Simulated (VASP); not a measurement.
# NbRh (P4/mmm) in VASP: further runs

The runs below take NbRh through single point, with PBE.

All numbers are computed with VASP 6.6.1; they aren't measurements. Logs are shortened: lines on timing, memory, paths and dates and some standing lists are left out, and cuts for length are marked.

## Step 1: The crystal as given

It takes space group P4/mmm (No. 123, tetragonal). Conventional cell: a = 2.863 Å, b = 2.863 Å, c = 3.874 Å, α = 90.00°, β = 90.00°, γ = 90.00°. Nb (site symmetry 4/mmm) has 8 Rh at 2.80 Å and 4 Nb at 2.86 Å as nearest neighbours. Rh (site symmetry 4/mmm) has 8 Nb at 2.80 Å and 4 Rh at 2.86 Å as nearest neighbours.

## Step 2: Single point, PBE

The input, INCAR:

```
PREC = Accurate ; ENCUT = 520
EDIFF = 1E-6 ; ISMEAR = 0
SIGMA = 0.1 ; LREAL = False
LASPH = True ; NELM = 100
ALGO = Fast ; ISIF = 2
LWAVE = False ; LCHARG = True
GGA = PE ; LELF = True
LVHAR = True ; NBANDS = 21
```

The input, KPOINTS:

```
regular mesh
0
Gamma
  14 14 12
```

The input, POSCAR:

```
NbRh
1.0
    2.8630154168      0.0000000000      0.0000000000
    0.0000000000      2.8630154168      0.0000000000
    0.0000000000      0.0000000000      3.8735867343
Nb Rh
1 1
Direct
    0.0000000000      0.0000000000      0.0000000000
    0.5000000000      0.5000000000      0.5000000000
```

Potentials or basis: VASP PAW PBE potentials, release 64 (Nb_sv, Rh_pv).

Launch:

```bash
$ cat potpaw_PBE.64/Nb_sv/POTCAR potpaw_PBE.64/Rh_pv/POTCAR > POTCAR
$ mpirun -np 1 vasp_std > vasp.out
```

OUTCAR:

```text
PREC = Accurate
   ENCUT = 520
   EDIFF = 1E-6
   ISMEAR = 0
   LREAL = False
   LASPH = True
   NELM = 100
   ISIF = 2
   GGA = PE

 ion  position               nearest neighbor table
   1  0.000  0.000  0.000-   2 2.80   2 2.80   2 2.80   2 2.80   2 2.80   2 2.80   2 2.80   2 2.80

   2  0.500  0.500  0.500-   1 2.80   1 2.80   1 2.80   1 2.80   1 2.80   1 2.80   1 2.80   1 2.80

  LATTYP: Found a simple tetragonal cell.
 ALAT       =     2.8630154168
 C/A-ratio  =     1.3529744589

  Lattice vectors:

 A1 = (   2.8630154168,   0.0000000000,   0.0000000000)
 A2 = (   0.0000000000,   2.8630154168,   0.0000000000)
 A3 = (   0.0000000000,   0.0000000000,   3.8735867343)

Analysis of symmetry for initial positions (statically):
=====================================================================
 Subroutine PRICEL returns:
 Original cell was already a primitive cell.

 Routine SETGRP: Setting up the symmetry group for a
 simple tetragonal supercell.

 Subroutine GETGRP returns: Found 16 space group operations
 (whereof 16 operations were pure point group operations)
 out of a pool of 16 trial point group operations.

The static configuration has the point symmetry D_4h.

Analysis of symmetry for dynamics (positions and initial velocities):
=====================================================================
 Subroutine PRICEL returns:
 Original cell was already a primitive cell.

 Routine SETGRP: Setting up the symmetry group for a
 simple tetragonal supercell.

 Subroutine GETGRP returns: Found 16 space group operations
 (whereof 16 operations were pure point group operations)
 out of a pool of 16 trial point group operations.

The dynamic configuration has the point symmetry D_4h.

 Subroutine INISYM returns: Found 16 space group operations
 (whereof 16 operations are pure point group operations),
 and found     1 'primitive' translations

----------------------------------------------------------------------------------------

                                     Primitive cell

  volume of cell :      31.7512

  direct lattice vectors                    reciprocal lattice vectors
     2.863015417  0.000000000  0.000000000     0.349282087  0.000000000  0.000000000
     0.000000000  2.863015417  0.000000000     0.000000000  0.349282087  0.000000000
     0.000000000  0.000000000  3.873586734     0.000000000  0.000000000  0.258158670
[... 81 lines left out ...]
   LASPH  =      T    aspherical Exc in radial PAW
   ENCUT  =  520.0 eV  38.22 Ry    6.18 a.u.   5.32  5.32  7.20*2*pi/ulx,y,z
   NELM   =    100;   NELMIN=  2; NELMDL= -5     # of ELM steps
   EDIFF  = 0.1E-05   stopping-criterion for ELM
   LREAL  =      F    real-space projection
   EDIFFG = 0.1E-04   stopping-criterion for IOM
   NSW    =      0    number of steps for IOM
   IBRION =     -1    ionic relax: 0-MD 1-quasi-New 2-CG
   NFREE  =      0    steps in history (QN), initial steepest desc. (CG)
   ISIF   =      2    stress and relaxation
   ISYM   =      2    0-nonsym 1-usesym 2-fastsym
   POTIM  = 0.5000    time-step for ionic-motion
   TEBEG  =    0.0;   TEEND  =   0.0 temperature during run
   PSTRESS=    0.0 pullay stress
   NELECT =      28.0000    total number of electrons
   NUPDOWN=      -1.0000    fix difference up-down
   EMIN   =  10.00;   EMAX   =-10.00  energy-range for DOS
   EFERMI =   0.00;   METHOD = LEGACY
   ISMEAR =     0;   SIGMA  =   0.10  broadening in eV -4-tet -1-fermi 0-gaus
   EFERMI_NEDOS =   21; number of points for ismear=-14 and -15
   IALGO  =     68    algorithm
   IMIX   =      4    mixing-type and parameters
     AMIX     =   0.40;   BMIX     =  1.00
     AMIX_MAG =   1.60;   BMIX_MAG =  1.00
  volume/ion in A,a.u.               =      15.88       107.13
  Fermi-wavevector in a.u.,A,eV,Ry     =   1.569907  2.966694 33.533032  2.464608
  Thomas-Fermi vector in A             =   2.671720
   LORBIT       =      0    0 simple, 1 ext, 2 COOP (PROOUT), +10 PAW based schemes
   GGA     = PE    functional components
   LHFCALC =     F    Hartree Fock is set to
   AEXX    =    0.0000 exact exchange contribution
   IVDW    =     0    specifies the selected vdW correction
   LEPSILON=     F    determine dielectric tensor
   LRPA    =     F    only Hartree local field effects (RPA)
 non-spin polarized calculation
 RMM-DIIS sequential band-by-band and
 Gauss-broadening in eV      SIGMA  =   0.10
  energy-cutoff  :      520.00
  volume of cell :       31.75
 maximum number of plane-waves:       872
 NGX is ok and might be reduce to    24
   NGX = 11   NGY = 11   NGZ = 15

 number of electron      28.0000004 magnetization

 Free energy of the ion-electron system (eV)
  ---------------------------------------------------
  ext. energy  EPLUGINS =         0.00000000
  ---------------------------------------------------
  free energy    TOTEN  =       -18.32531453 eV

  energy without entropy =      -18.31572389  energy(sigma->0) =      -18.32051921

 E-fermi :  11.6225     XC(G=0): -13.1674

 val. band max:       11.6180646633   @ k =   0.4286   0.1429   0.1667
 cond. band min:      11.6228371584   @ k =   0.4286   0.0000   0.5000
 fundamental gap:      0.0047724951
 Fermi energy:        11.6225207512

 k-point     1 :       0.0000    0.0000    0.0000
  band No.  band energies     occupation
      1     -43.3237      2.00000
      2     -34.7844      2.00000
      3     -34.5798      2.00000
      4     -34.5798      2.00000
      5     -19.3877      2.00000
      6     -18.8722      2.00000
[... 565 lines left out ...]
     20      23.5464      0.00000
     21      23.6989      0.00000

 [... further k-points ...]

------------------------ aborting loop because EDIFF is reached ----------------------------------------

  FORCE on cell =-STRESS in cart. coord.  units (eV):
  Direction    XX          YY          ZZ          XY          YZ          ZX
  --------------------------------------------------------------------------------------
  -------------------------------------------------------------------------------------
  Total       -0.0414661     -0.0414661     -0.0507060      0.0000000     -0.0000000      0.0000000
  in kB       -2.0923912     -2.0923912     -2.5586427      0.0000000     -0.0000000      0.0000000
  external PRESSURE =      -2.2478084 kB  Pullay stress =       0.0000000 kB

 VOLUME and BASIS-vectors are now :
 -----------------------------------------------------------------------------
  energy-cutoff  :      520.00
  volume of cell :       31.75
      direct lattice vectors                 reciprocal lattice vectors
     2.863015417  0.000000000  0.000000000     0.349282087  0.000000000  0.000000000
     0.000000000  2.863015417  0.000000000     0.000000000  0.349282087  0.000000000
     0.000000000  0.000000000  3.873586734     0.000000000  0.000000000  0.258158670

 POSITION                                       TOTAL-FORCE (eV/Angst)
 -----------------------------------------------------------------------------------
      0.00000      0.00000      0.00000         0.000000      0.000000      0.000000
      1.43151      1.43151      1.93679         0.000000      0.000000      0.000000
 -----------------------------------------------------------------------------------
    total drift:                                0.000000      0.000000     -0.000000

  FREE ENERGIE OF THE ION-ELECTRON SYSTEM (eV)
  ---------------------------------------------------
  free  energy   TOTEN  =       -18.3253145261 eV

  energy  without entropy=      -18.3157238934  energy(sigma->0) =      -18.32051921
```

OSZICAR:

```text
N       E                     dE             d eps       ncg     rms          rms(c)
DAV:   1     0.313147997993E+03    0.31315E+03   -0.16881E+04 10592   0.147E+03
DAV:   2    -0.779314005041E+01   -0.32094E+03   -0.31275E+03 11311   0.507E+02
[... 13 lines left out ...]
RMM:  16    -0.183253133646E+02   -0.41081E-06   -0.42336E-05 14904   0.367E-02    0.734E-02
RMM:  17    -0.183253120223E+02    0.13423E-05   -0.22941E-05 14421   0.339E-02    0.539E-02
RMM:  18    -0.183253111026E+02    0.91970E-06   -0.18645E-05 13810   0.335E-02    0.312E-02
RMM:  19    -0.183253122537E+02   -0.11511E-05   -0.11244E-05 13103   0.267E-02    0.138E-02
RMM:  20    -0.183253138345E+02   -0.15808E-05   -0.59307E-06 11211   0.201E-02    0.271E-03
RMM:  21    -0.183253145261E+02   -0.69163E-06   -0.24264E-06  8190   0.128E-02
   1 F= -.18325315E+02 E0= -.18320519E+02  d E =-.959063E-02
```

stdout:

```text
POSCAR found type information on POSCAR NbRh
 POSCAR found :  2 types and       2 ions
 scaLAPACK will be used
 LDA part: xc-table for (Slater+PW92), standard interpolation
 POSCAR, INCAR and KPOINTS ok, starting setup
 FFT: planning ... GRIDC
 FFT: planning ... GRID_SOFT
 FFT: planning ... GRID
 WAVECAR not read
 entering main loop
WARNING in EDDRMM: call to ZHEGV failed, returncode =   8  4     14
WARNING in EDDRMM: call to ZHEGV failed, returncode =   8  4     15
WARNING in EDDRMM: call to ZHEGV failed, returncode =   6  3     15
WARNING in EDDRMM: call to ZHEGV failed, returncode =   6  3     12
WARNING in EDDRMM: call to ZHEGV failed, returncode =   6  3     14
WARNING in EDDRMM: call to ZHEGV failed, returncode =   8  4     21
```

It took 82 s on 1 thread of Intel Xeon 6975P-C (Granite Rapids), shared host; peak memory 0.27 GiB.

What came out:

```
Free energy            : -18.3253 eV
Pressure               : -0.2 GPa
Band gap on the k mesh : none (metal or under the smearing width)
```

[end of part 1 of 2]
